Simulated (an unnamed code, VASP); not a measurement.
## TiH2 in two plane-wave programs

Wanted: the spread between two codes on one cell, functional and k mesh. The cell is taken from a series of runs on this material, whose earlier steps may have relaxed, scaled, displaced or heated it; both programs get it as it stands.

Calculated with the unnamed code; plane waves, with VASP 6.6.1 beside it; PBE.

### 1. Starting point

It takes space group I4/mmm (No. 139, tetragonal). Conventional cell: a = 3.193 Å, b = 3.193 Å, c = 4.267 Å, α = 90.00°, β = 90.00°, γ = 90.00°. Ti has 8 H at 1.92 Å nearest. Nearest to H lie 4 Ti at 1.92 Å. Farther neighbours are not listed.

Coordinates:

```cif
data_structure
_symmetry_space_group_name_H-M 'I4/mmm'
_symmetry_Int_Tables_number 139
_cell_length_a 3.1930
_cell_length_b 3.1930
_cell_length_c 4.2670
_cell_angle_alpha 90.000
_cell_angle_beta 90.000
_cell_angle_gamma 90.000
_cell_volume 43.50
loop_
_atom_site_label
_atom_site_type_symbol
_atom_site_symmetry_multiplicity
_atom_site_Wyckoff_symbol
_atom_site_fract_x
_atom_site_fract_y
_atom_site_fract_z
_atom_site_occupancy
Ti1 Ti 2 a 0.00000 0.00000 0.00000 1
H1 H 4 d 0.50000 0.00000 0.25000 1
```

### 2. VASP: relaxation of cell and atoms, PBE

The relaxed volume is the usual yardstick between codes: in a stiff, nearly cubic crystal its relative difference is about their pressure difference at one cell divided by the bulk modulus.

Lines of VASP's logs that name or quote its potential files are left out.

INCAR reads:

```
SYSTEM = TiH2
PREC = Accurate
ENCUT = 500
EDIFF = 1E-07
NELM = 120
ISMEAR = -1
SIGMA = 0.08
LREAL = .FALSE.
ALGO = Normal
GGA = PE
NBANDS = 13
LASPH = .TRUE.
LORBIT = 11
LWAVE = .FALSE.
LCHARG = .FALSE.
ISIF = 3
IBRION = 2
NSW = 80
EDIFFG = -0.005
GGA_COMPAT = .FALSE.
NELMIN = 4
```

POSCAR reads:

```
TiH2
1.0
   -1.5965000000      1.5965000000      2.1335000000
    1.5965000000     -1.5965000000      2.1335000000
    1.5965000000      1.5965000000     -2.1335000000
Ti H
1 2
Direct
    0.0000000000      0.0000000000      0.0000000000
    0.2500000000      0.7500000000      0.5000000000
    0.7500000000      0.2500000000      0.5000000000
```

KPOINTS reads:

```
Automatic mesh
0
Gamma
18 18 18
0 0 0
```

Potentials, in the order of the species: Ti_sv and H (PBE family, release 64).

Launch:

```sh
$ mpirun -np 1 vasp_std
```

Numbers of over 12 decimals in the logs are rounded to 6 here.

What it wrote:

```text
[banner, memory and clock lines left out]
running    1 mpi-ranks, on    1 nodes
 distrk:  each k-point on    1 cores,    1 groups
 distr:  one band on    1 cores,    1 groups

 POSCAR found type information on POSCAR TiH
 POSCAR found :  2 types and       3 ions
 LDA part: xc-table for (Slater+PW92), standard interpolation
 POSCAR, INCAR and KPOINTS ok, starting setup
 FFT: planning ... GRIDC
 FFT: planning ... GRID_SOFT
 FFT: planning ... GRID
 WAVECAR not read
 entering main loop
       N       E                     dE             d eps       ncg     rms          rms(c)
DAV:   1     0.948971096835E+02    0.94897E+02   -0.71569E+03 12485   0.121E+03
DAV:   2    -0.134253245792E+02   -0.10832E+03   -0.10476E+03 12915   0.316E+02
DAV:   3    -0.185110776080E+02   -0.50858E+01   -0.50356E+01 18118   0.700E+01
DAV:   4    -0.186160205514E+02   -0.10494E+00   -0.10482E+00 14160   0.908E+00
DAV:   5    -0.186184501523E+02   -0.24296E-02   -0.24295E-02 15388   0.127E+00    0.136E+01
DAV:   6    -0.161850045334E+02    0.24334E+01   -0.40914E+00 13756   0.328E+01    0.284E+00
DAV:   7    -0.161020554245E+02    0.82949E-01   -0.32963E-01 15284   0.502E+00    0.139E+00
DAV:   8    -0.160917066569E+02    0.10349E-01   -0.65027E-02 14713   0.336E+00    0.494E-01
DAV:   9    -0.160927961093E+02   -0.10895E-02   -0.51603E-03 17880   0.931E-01    0.163E-01
DAV:  10    -0.160926234942E+02    0.17262E-03   -0.88313E-04 13810   0.474E-01    0.143E-02
DAV:  11    -0.160926142580E+02    0.92362E-05   -0.41924E-05 15215   0.992E-02    0.148E-02
DAV:  12    -0.160926124543E+02    0.18038E-05   -0.14192E-06 16941   0.152E-02    0.211E-03
DAV:  13    -0.160926125825E+02   -0.12826E-06   -0.15735E-07 13743   0.427E-03    0.121E-03
DAV:  14    -0.160926125154E+02    0.67123E-07   -0.11574E-08  7800   0.116E-03
   1 F= -.16092613E+02 E0= -.16077720E+02  d E =-.160926E+02
[...]
2 F= -.16093137E+02 E0= -.16078299E+02  d E =-.524882E-03
[...]
3 F= -.16093143E+02 E0= -.16078310E+02  d E =-.530085E-03
[...]
4 F= -.16093143E+02 E0= -.16078311E+02  d E =-.530104E-03
[...]
5 F= -.16093154E+02 E0= -.16078273E+02  d E =-.113928E-04
[...]
6 F= -.16093184E+02 E0= -.16078155E+02  d E =-.408952E-04
 curvature:  -3.03 expect dE=-0.200E-04 dE for cont linesearch -0.187E-04
 ZBRENT: increasing intervall
 opt :  10.2402  next Energy=   -16.093222 (dE=-0.791E-04)
 bond charge predicted
       N       E                     dE             d eps       ncg     rms          rms(c)
DAV:   1    -0.160936546803E+02   -0.47116E-03   -0.25238E-02 14201   0.234E+00    0.169E-01
DAV:   2    -0.160933385943E+02    0.31609E-03   -0.95209E-04 12975   0.371E-01    0.832E-02
DAV:   3    -0.160932245399E+02    0.11405E-03   -0.12873E-04 17061   0.170E-01    0.889E-03
DAV:   4    -0.160932242513E+02    0.28851E-06   -0.13463E-05 13320   0.427E-02    0.447E-03
DAV:   5    -0.160932238002E+02    0.45111E-06   -0.69918E-07 19645   0.150E-02    0.893E-04
DAV:   6    -0.160932237879E+02    0.12278E-07   -0.67695E-08  8711   0.314E-03
   7 F= -.16093224E+02 E0= -.16077905E+02  d E =-.811684E-04
 curvature:  -6.17 expect dE=-0.130E-04 dE for cont linesearch -0.110E-04
 trial: gam=-0.23445 g(F)=  0.551E-49 g(S)=  0.210E-05 ort = 0.456E-05 (trialstep = 0.287E+01)
 search vector abs. value=  0.609E-06
 reached required accuracy - stopping structural energy minimisation
```

Hardware: 1 MPI rank of Intel Xeon Platinum 8375C at 2.90GHz (Ice Lake), shared host.

OUTCAR, selected parts (step 2):

```text
ion  position               nearest neighbor table
   1  0.000  0.000  0.000-
   2  0.250  0.750  0.500-
   3  0.750  0.250  0.500-

  LATTYP: Found a body centered tetragonal cell.
 ALAT       =     3.1930000000
 C/A-ratio  =     1.3363607892

 Subroutine GETGRP returns: Found 16 space group operations
 (whereof 16 operations were pure point group operations)

The static configuration has the point symmetry D_4h.

 Found    480 irreducible k-points:

   k-points           NKPTS =    480   k-points in BZ     NKDIM =    480   number of bands    NBANDS=     13

   dimension x,y,z NGX =    24 NGY =   24 NGZ =   24
   dimension x,y,z NGXF=    48 NGYF=   48 NGZF=   48

   ENCUT  =  500.0 eV  36.75 Ry    6.06 a.u.   5.66  5.66  5.66*2*pi/ulx,y,z

   NELECT =      14.0000    total number of electrons

 k-points in reciprocal lattice and weights: Automatic mesh
   0.00000000  0.00000000  0.00000000       0.000
   0.05555556  0.00000000  0.00000000       0.001
   0.11111111  0.00000000  0.00000000       0.001
   0.16666667  0.00000000 -0.00000000       0.001
   0.22222222  0.00000000  0.00000000       0.001
   0.27777778  0.00000000 -0.00000000       0.001
   0.33333333  0.00000000 -0.00000000       0.001
   0.38888889  0.00000000 -0.00000000       0.001
   0.44444444  0.00000000  0.00000000       0.001
[...]
-0.44444444 -0.44444444  0.44444444       0.000
   0.50000000  0.50000000  0.50000000       0.000

 average (electrostatic) potential at core
       1 -73.4519       2 -30.0182       3 -30.0182

 E-fermi :   7.7950

 k-point     1 :       0.0000    0.0000    0.0000
  band No.  band energies     occupation
    ...
      4     -25.5199      2.00000
      5      -2.7524      2.00000
      6       7.4553      1.97178
      7       7.4553      1.97178
      8       7.7125      1.47440
      9       8.3113      0.00314
     10       9.0957      0.00000
     11       9.4610      0.00000
     12      22.0105      0.00000
     13      23.4565      0.00000

 k-point     2 :       0.0556    0.0000    0.0000
  band No.  band energies     occupation
    ...
      4     -25.5237      2.00000
      5      -2.6758      2.00000
      6       6.8289      1.99999
      7       7.4862      1.95874
      8       7.6588      1.69180
      9       9.0752      0.00000
     10       9.0797      0.00000
     11       9.4373      0.00000
     12      21.2594      0.00000
     13      23.4808      0.00000

 k-point     3 :       0.1111    0.0000    0.0000
  band No.  band energies     occupation
    ...
      4     -25.5288      2.00000
      5      -2.4504      2.00000
      6       5.9252      2.00000
      7       7.5671      1.89056
      8       7.7419      1.32033
      9       9.0467      0.00000
     10       9.3772      0.00000
     11      10.1278      0.00000
     12      20.0395      0.00000
     13      23.3886      0.00000

  Total       -0.0012776     -0.0012776      0.0112914      0.0000000     -0.0000000      0.0000000
  in kB       -0.0947720     -0.0947720      0.8376090      0.0000000     -0.0000000      0.0000000
  external PRESSURE =       0.2160217 kB  Pullay stress =       0.0000000 kB

  energy-cutoff  :      500.00
  volume of cell :       21.60
      direct lattice vectors                 reciprocal lattice vectors
    -1.589400357  1.589400357  2.137414434     0.000000000  0.314584049  0.233927493
     1.589400357 -1.589400357  2.137414434     0.314584049  0.000000000  0.233927493
     1.589400357  1.589400357 -2.137414434     0.314584049  0.314584049  0.000000000

 POSITION                                       TOTAL-FORCE (eV/Angst)
 -----------------------------------------------------------------------------------
      3.17880      0.00000      0.00000        -0.000000     -0.000000      0.000000
      1.58940      0.00000      1.06871         0.000000     -0.000000     -0.000000
      0.00000      1.58940      1.06871        -0.000000      0.000000     -0.000000
 -----------------------------------------------------------------------------------
    total drift:                                0.000000      0.000000      0.000000

  FREE ENERGIE OF THE ION-ELECTRON SYSTEM (eV)
  ---------------------------------------------------
  free  energy   TOTEN  =       -16.0932237879 eV

  energy  without entropy=      -16.0625855850  energy(sigma->0) =      -16.07790469

 reached required accuracy - stopping structural energy minimisation

 total charge
# of ion       s       p       d       tot
------------------------------------------
    1        2.158   6.161   1.976  10.295
    2        0.581   0.018   0.000   0.599
    3        0.581   0.018   0.000   0.599
--------------------------------------------------
tot          3.321   6.197   1.976  11.494

[... 3 further parts left out ...]
```

CONTCAR:

```
TiH2
   1.00000000000000
    -1.5894003569045387    1.5894003569045387    2.1374144339374168
     1.5894003569045387   -1.5894003569045387    2.1374144339374168
     1.5894003569045387    1.5894003569045387   -2.1374144339374168
  Ti              H
     1     2
Direct
     0.0000000000000000    1.0000000000000000    1.0000000000000000
     0.2500000000000000    0.7500000000000000    0.5000000000000000
     0.7500000000000000    0.2500000000000000    0.5000000000000000
```

The run keeps the 16 symmetry operations of its start, so it cannot find a distortion of lower symmetry.

### 3. The unnamed code: relaxation of cell and atoms, PBE

The unnamed code runs on its default PAW (the set named soft_2) files.

The same cell, functional, mesh and smearing now go to the unnamed code, which takes its cutoff from its data sets.

input.yaml reads:

```yaml
crystal:
  lattice:
    - [-1.5965, 1.5965, 2.1335]
    - [1.5965, -1.5965, 2.1335]
    - [1.5965, 1.5965, -2.1335]
  atoms:
    - { symbol: Ti, position: [0.0, 0.0, 0.0] }
    - { symbol: H, position: [0.25, 0.75, 0.5] }
    - { symbol: H, position: [0.75, 0.25, 0.5] }
kpoints:
  mp_grid: { grid: [18, 18, 18] }
scf:
  occupations: { method: fermi_dirac, width: 0.08 }
hamiltonian:
  xc: pbe
  pseudopotentials: { kind: paw }
output:
  forces: true
relax:
  f_tol: 0.01
  max_steps: 50
  cell: {}
```

Launch:

```sh
$ dft run input.yaml --threads 4 --pin off --max-ram 10240MiB --backend cpu --events-out ev --progress --plain --runs-dir out
```

What it wrote:

```text
Engine: dft, x86_64-unknown-linux-gnu
Pseudopotentials: kind: paw
Pseudopotential: Ti, paw, valence charge 12, recommended cutoff 420 eV (normal), Ti.paw
Pseudopotential: H, paw, valence charge 1, recommended cutoff 420 eV (normal), H.paw
Functional definition: PBE
  parameter kappa = 0.804
  parameter beta = 0.066725
  exchange = pbe_x(kappa = kappa, mu = beta*pi^2/3)
  correlation = pbe_c(beta = beta)
Crystal: 3 atoms, lattice volume = 21.752 Å³
Basis set: ecut = 420 eV, 427 PW (Γ), exchange–correlation on 48×48×48 points (8 copies of the dense FFT grid, shifted against one another)
Bands: 11, of which v1, the nominal top of the filled ones, is band 7 counted from 1 (6 counted from 0)
Symmetry: 16 space group operations
Space group: I4/mmm (ITA 139), of the structure as read, at distance tolerance 2.8e-5 Å
k-points: 480 of 5832
Non-local potential: Ti, projectors of the file, l = 0: 3, l = 1: 2, l = 2: 3, l = 3: 1
Non-local potential: H, projectors of the file, l = 0: 2, l = 1: 1
PAW form: soft (Blöchl's): semilocal exchange-correlation on the pseudo side does not see the compensation charge
PAW one-centre angular grid: Ti, 590 points (default); XC on 64 Gauss nodes
PAW one-centre angular grid: H, 110 points (default); XC on 64 Gauss nodes
Initial density: superposition of atomic densities (neutral atoms: chi_scale 0, normalization atom), corrected by the library's trained network
Initial wavefunctions: pseudopotential atomic-orbital guess
Functional: x = pbe(κ = 0.804, μ = 0.219515), c = pbe(β = 0.066725)
SCF iter   1: F=—  HF=-2532.907309 eV  |F-HF|=—  |Δ(HF+E_count)|=         —  Δρ=5.05e-3  dr2=2.39e-3  ethr=1.77e-3  ⟨swp⟩=4.2  Hψ=26981  notcnv=0
preconditioner: auto → none  [metal: Δε(μ)=0.008 eV  Ē_g=6.916 eV  σ=0.080 eV  W_gap=0.02  n_scr=8 (ndim 8)  ℏωp=19.5 eV  f_vac=0.000  D(μ)=1.42/eV (n_scr^D=14)  sad-step TF]
SCF iter   2: F=—  HF=-2532.907278 eV  |F-HF|=—  |Δ(HF+E_count)|=   3.17e-5  Δρ=2.96e-3  dr2=8.49e-4  ethr=1.70e-5  ⟨swp⟩=1.0  Hψ=9120  notcnv=0
SCF iter   3: F=—  HF=-2532.907459 eV  |F-HF|=—  |Δ(HF+E_count)|=   1.82e-4  Δρ=7.05e-4  dr2=1.06e-4  ethr=6.07e-6  ⟨swp⟩=2.3  Hψ=6952  notcnv=0
SCF iter   4: F=—  HF=-2532.907427 eV  |F-HF|=—  |Δ(HF+E_count)|=   3.28e-5  Δρ=2.18e-4  dr2=7.27e-6  ethr=7.56e-7  ⟨swp⟩=2.3  Hψ=8334  notcnv=0
SCF iter   5: F=—  HF=-2532.907419 eV  |F-HF|=—  |Δ(HF+E_count)|=   7.54e-6  Δρ=4.56e-5  dr2=2.55e-7  ethr=5.20e-8  ⟨swp⟩=2.5  Hψ=6982  notcnv=0
SCF iter   6: F=-2532.907419 eV  HF=-2532.907419 eV  |F-HF|=1.33e-10  |Δ(HF+E_count)|=   3.94e-8  Δρ=5.31e-6  dr2=2.67e-9  ethr=7.14e-10  ⟨swp⟩=4.3  Hψ=15603  notcnv=0
SCF 1 converged in 6 iterations: F = -2532.907419 eV  dr2 = 2.67e-9
  greatest PAW one-centre occupation: 0.999 electrons in one spin orbital (limit 2), on the Ti atom at site 0 (counted from 0), in its partial waves of l = 0
relax step   1: F+E_penalty+E_count = -2532.90741909 eV  Δ(F+E_penalty+E_count) = +0.000e0 eV  max|allowed force component| = 1.807e-19 eV/Å  Δτ_max = 0.0000 Å  P = -0.923 GPa  Ω = 21.752 Å³  (6 SCF iters, dr2 threshold 1.00e-7 eV, accepted)
[...]
relax step   2: F+E_penalty+E_count = -2532.90809118 eV  Δ(F+E_penalty+E_count) = -6.721e-4 eV  max|allowed force component| = 1.807e-19 eV/Å  Δτ_max = 0.0000 Å  P = +0.383 GPa  Ω = 21.554 Å³  energy of the carried Pulay correction = +2.513e-4 eV  (4 SCF iters, dr2 threshold 3.00e-7 eV, accepted)
[...]
relax step   3: F+E_penalty+E_count = -2532.90811367 eV  Δ(F+E_penalty+E_count) = -2.249e-5 eV  max|allowed force component| = 7.228e-20 eV/Å  Δτ_max = 0.0000 Å  P = +0.031 GPa  Ω = 21.609 Å³  energy of the carried Pulay correction = +1.793e-4 eV  (4 SCF iters, dr2 threshold 3.00e-7 eV, accepted)
[...]
relax step   4: F+E_penalty+E_count = -2532.90812400 eV  Δ(F+E_penalty+E_count) = -1.033e-5 eV  max|allowed force component| = 1.446e-19 eV/Å  Δτ_max = 0.0000 Å  P = -0.035 GPa  Ω = 21.622 Å³  energy of the carried Pulay correction = +1.610e-4 eV  (4 SCF iters, dr2 threshold 4.02e-8 eV, accepted)
[...]
relax step   5: F+E_penalty+E_count = -2532.90814092 eV  Δ(F+E_penalty+E_count) = -1.692e-5 eV  max|allowed force component| = 5.782e-19 eV/Å  Δτ_max = 0.0000 Å  P = -0.000 GPa  Ω = 21.621 Å³  energy of the carried Pulay correction = +1.613e-4 eV  (4 SCF iters, dr2 threshold 1.03e-8 eV, accepted)
[...]
relax step   6: F+E_penalty+E_count = -2532.90798977 eV  Δ(F+E_penalty+E_count) = +1.511e-4 eV  max|allowed force component| = 5.421e-19 eV/Å  Δτ_max = 0.0000 Å  P = -0.003 GPa  Ω = 21.621 Å³  stress off target by 1.83e-2 GPa  SCF on the basis re-selected at this cell (its energy is not comparable with the rows above)  (4 SCF iters)
basis re-selected at this cell: Δ(F+E_penalty+E_count) = +1.511e-4 eV, ΔP = -0.003 GPa vs the last step (what re-selecting the basis moved, of the pressure what is left beyond the Pulay correction that the steps carried, after the strain that the cell walked since its last selection, with what the two solves' SCF thresholds leave and, on support functions, any second-order correction that the steps lacked; it is no m [...]
SCF converged after 4 iterations
Free energy (F): -2532.907990 eV
Harris-Foulkes:  -2532.907990 eV  (|F-HF|=3.64e-12)
Internal energy: -2532.876493 eV  (E = F + TS)
E sigma→0 (E₀):  -2532.892241 eV
Entropy (-TS):   -0.031497 eV (-10.499 meV/atom)
Fermi energy:    12.014297 eV
--- Per-component energies (eV) ---
  E_band       = -173.591167
  E_kinetic    = 302.527335
  E_local      = -880.891551  (includes V_loc(G=0)·N_el)
  E_nonlocal   = 10.446797
  E_hartree    = 357.023550
  E_xc         = -117.236721
  E_vxc        = -147.681126  (∫ρ·V_xc dr)
  E_paw        = -1048.601377  (= ΣΔE_a)
  E_vpaw       = -172.037411  (= ΣTr[D̂ρ^β])
  E_aug_tail   = -0.002378  (compensation charges beyond the density's cutoff)
  E_ewald      = -1156.142148
  E_smearing   = -0.031497  (= −TS)
  E_closure    = 0.000000  (closes the sum)
  Σ components = -2532.907990   (vs F -2532.907990, Δ=0.00e0)
--- Forces (eV/Å), atoms counted from 1 ---
  atom   1  Ti     0.00000000    -0.00000000    -0.00000000
  atom   2  H      0.00000000    -0.00000000    -0.00000000
  atom   3  H     -0.00000000     0.00000000     0.00000000
  max |Σ_I F_I| component: 3.25e-19 eV/Å
--- Stress (GPa, compression-positive) ---
       -0.013604      -0.000000      -0.000000
       -0.000000      -0.013604      -0.000000
       -0.000000      -0.000000       0.018337
  P = ⅓ Tr σ = -0.0030 GPa (-0.030 kbar)
--- Relaxed structure (5 steps of the walk, 5 accepted, 1 SCFs on fresh bases) ---
  F+E_penalty+E_count = -2532.90798977 eV   max|allowed force component| = 5.421e-19 eV/Å   (the final SCF, on the basis selected at the relaxed cell)
  cell:  # Å, volume = 21.6210 Å³
    - [-1.587196, 1.587196, 2.145628]
    - [1.587196, -1.587196, 2.145628]
    - [1.587196, 1.587196, -2.145628]
  atoms:
    - { symbol: Ti, position: [0, 0, 0] }
    - { symbol: H, position: [0.25, 0.750000, 0.500000] }
    - { symbol: H, position: [0.750000, 0.25, 0.500000] }
```

Wall time 24 s (4 threads of Intel Xeon at 2.50GHz (Skylake/Cascade Lake), shared host); peak memory 0.47 GiB.

### 4. Comparison

Known differences besides the potentials themselves: the cutoff is 420 eV in the unnamed code and 500 eV in VASP; the unnamed code adds a Pulay correction to the stress that steers its cell, VASP none. Total energies have different zeros and are not compared.

The two programs side by side:

| quantity | unnamed code | VASP | difference |
| --- | --- | --- | --- |
| volume (Å³) | 21.62 | 21.60 | +0.11 % |
| edge a after relaxation, in the typed setting (Å) | 3.105 | 3.102 | +0.11 % |

### 5. Outcome

| Quantity | Value |
| --- | --- |
| difference in edge a after relaxation, in the typed setting (relaxation of cell and atoms, PBE) | 0.11 % |

What this shows: The difference in edge a after relaxation, in the typed setting is 0.11 % (relaxation of cell and atoms, PBE), within the 1.2 % picked in this series as the mark of a large difference, as far as the stopping tolerances let one tell. How closely two codes agree says nothing of how well the functional describes the real material.

[Lines on the potential files, build, host, timing and source positions are cut from VASP's logs without a mark.]

[Logs are printed without paths, hosts, clocks, repeated set-up lines and the standing remarks that a program may print on its own settings, such as how far it seeks lower states.]

[Hosts, paths, dates, database ids (printed as entryN), source tags and the programs' standing remarks are cut or masked in the printed files.]

[VASP runs that did not converge can be left out without a line of their own.]
